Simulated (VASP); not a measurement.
# AlHO2 (Bohmite): NMR shieldings

What are the shielding tensors of AlHO2 (Bohmite)? The cell has space group Cmc2_1. The start is a cell from a database of measured crystal structures.

Method: LDA; plane waves and PAW (Al, O, H), in the first sound run; inputs show where later runs differ, in VASP 6.6.1.

Most raw output is cut from this account.

## (1) The structure

Symmetry: Cmc2_1, No. 36, orthorhombic system. Conventional cell: a = 2.876 Å, b = 12.240 Å, c = 3.709 Å, α = 90.00°, β = 90.00°, γ = 90.00°. Nearest to Al lie 6 O at 1.81 to 1.95 Å. Nearest to O lie 2 H at 0.93 to 1.81 Å and 2 Al at 1.90 Å. Nearest to O lie 4 Al at 1.81 to 1.95 Å. Nearest to H lie 1 O at 0.93 Å. Farther neighbours and most contacts between anions are not listed.

Coordinates:

```xyz
8
Lattice="1.4380 -6.1200 0.0000 1.4380 6.1200 0.0000 0.0000 0.0000 3.7090" Properties=species:S:1:pos:R:3 pbc="T T T"
Al    1.4380   -2.2448    2.7818
Al    1.4380    2.2448    0.9273
O     1.4380    5.1188    2.7239
O     1.4380   -5.1188    0.8694
O     1.4380    2.5692    2.7124
O     1.4380   -2.5692    0.8579
H     1.4380    5.8728    3.2654
H     1.4380   -5.8728    1.4109
```

## (2) Ground state

Linear response needs an insulator, so the gap is checked first.

INCAR

```
SYSTEM = AlHO2
PREC = Accurate
ENCUT = 520
EDIFF = 1E-07
NELM = 100
ISMEAR = 0
SIGMA = 0.01
LREAL = .FALSE.
ALGO = Normal
GGA = CA
NBANDS = 24
LORBIT = 11
LWAVE = .FALSE.
LCHARG = .FALSE.
KPAR = 4
```

POSCAR

```
AlHO2
1.0
    1.4380000000     -6.1200000000      0.0000000000
    1.4380000000      6.1200000000      0.0000000000
    0.0000000000      0.0000000000      3.7090000000
Al O H
2 4 2
Direct
    0.6834000000      0.3166000000      0.7500000000
    0.3166000000      0.6834000000      0.2500000000
    0.0818000000      0.9182000000      0.7344000000
    0.9182000000      0.0818000000      0.2344000000
    0.2901000000      0.7099000000      0.7313000000
    0.7099000000      0.2901000000      0.2313000000
    0.0202000000      0.9798000000      0.8804000000
    0.9798000000      0.0202000000      0.3804000000
```

KPOINTS

```
Automatic mesh
0
Gamma
7 7 5
0 0 0
```

Potentials, in the order of the species: Al, O and H (PBE family, release 64).

Command:

```bash
$ mpirun -np 4 vasp_std
```

Run time: 15 s. Hardware: 4 MPI ranks of Intel Xeon 6975P-C (Granite Rapids), shared host; peak memory 0.88 GiB.

The gap is read on the k-mesh alone, so it is an upper bound where the band edges lie off the mesh. The PAW data sets were made with PBE, though LDA sets exist; this is a small mismatch.

A gap read on the k-mesh alone can miss the band edges.

Numbers from this step:

* free energy (TOTEN): -56.9719 eV
* Fermi energy: 3.229 eV
* pressure: 1.261 GPa
* gap on the k-mesh: 5.295 eV
* least direct gap on the k-mesh: 5.299 eV

The cell has a gap of 5.29 eV on this mesh. Forces of up to 3.9 eV/Å remain in these settings, which points to faulty coordinates in the entry.

## (3) Shielding tensors

This step: chemical shifts by linear response (GIPAW), LDA; plane waves and PAW (Al, O, H) (VASP 6.6.1).

LCHIMAG computes the induced currents by linear response. It needs tightly converged orbitals and a cutoff well above the default; LEFG adds the field gradients at no cost.

INCAR

```
SYSTEM = AlHO2
PREC = Accurate
ENCUT = 560
EDIFF = 1E-09
NELM = 100
ISMEAR = 0
SIGMA = 0.01
LREAL = .FALSE.
ALGO = Normal
GGA = CA
NBANDS = 24
LWAVE = .FALSE.
LCHARG = .FALSE.
KPAR = 4
LCHIMAG = .TRUE.
LEFG = .TRUE.
DQ = 0.001
ICHIBARE = 1
LNMR_SYM_RED = .TRUE.
```

POSCAR is that of step 2.

KPOINTS

```
Automatic mesh
0
Gamma
8 8 6
0 0 0
```

Command:

```bash
$ mpirun -np 4 vasp_std
```

It took 13 min on 4 MPI ranks; peak memory 3.2 GiB; 51 min of CPU time.

The atoms bear forces, and field gradients depend strongly on their positions.

Numbers from this step:

```yaml
free_energy_toten: -56.9766 eV
fermi_energy: 3.133 eV
pressure: 1.237 GPa
least_direct_gap_on_the_k_mesh: 5.300 eV
```

Valence and core; the G = 0 term is that of a spherical sample. NMR shielding, by row:

```csv
atom,isotropic shielding (ppm),span (ppm),skew,isotropic shielding without the G = 0 term (ppm)
Al1,542.8,11.43,0.3645,532.8
Al2,542.8,11.43,0.3645,532.8
O3,225.7,28.2,0.1414,215.8
O4,225.7,28.2,0.1414,215.8
O5,164.9,25.15,0.1454,155
O6,164.9,25.15,0.1454,155
H7,26.11,29.7,0.9172,16.2
H8,26.11,29.7,0.9172,16.2
```

Electric field gradients, by row:

```csv
atom,Vxx (V/Å²),Vyy (V/Å²),Vzz (V/Å²),asymmetry
Al1,-6.945,-0.752,7.696,0.805
Al2,-6.945,-0.752,7.696,0.805
O3,-68.24,-16.46,84.7,0.611
O4,-68.24,-16.46,84.7,0.611
O5,-12.34,-6.318,18.66,0.323
O6,-12.34,-6.318,18.66,0.323
H7,-26.91,-25.94,52.84,0.018
H8,-26.91,-25.94,52.84,0.018
```

## (4) Outcome

```json
{
 "Al, isotropic shielding": "542.8 ppm",
 "O, isotropic shielding": "164.9, 225.7 ppm",
 "H, isotropic shielding": "26.1 ppm"
}
```

**Reading.** At LDA the isotropic shieldings are Al 542.8 ppm; O 164.9, 225.7 ppm; H 26.1 ppm. The widest tensor is that of H7, with a span (largest less smallest principal value) of 29.7 ppm. The largest field gradient is Vzz = 84.7 V/Å² at O3. Shifts were not obtained, since a shift is the shielding of a reference compound, computed alike, less these values; differences between sites of one element need no reference, and the more shielded site has the lower shift. The G = 0 term is the part set by the sample's shape, taken here for a sphere. No finer mesh was run. The cell has space group Cmc2_1. The atoms weren't relaxed and carry forces of up to 3.9 eV/Å at LDA in the first shielding run, so the numbers belong to the given coordinates, and a relaxation would change them. So large a force or stress means that the entry has faulty coordinates, and the values can't be taken for those of the compound.

[Lines on the potential files, build, host, timing and source positions are cut from VASP's logs without a mark.]

[Logs are printed without paths, hosts, clocks, repeated set-up lines and the standing remarks that a program may print on its own settings, such as how far it seeks lower states.]

[Hosts, paths, dates, database ids (printed as entryN), source tags and the programs' standing remarks are cut or masked in the printed files.]
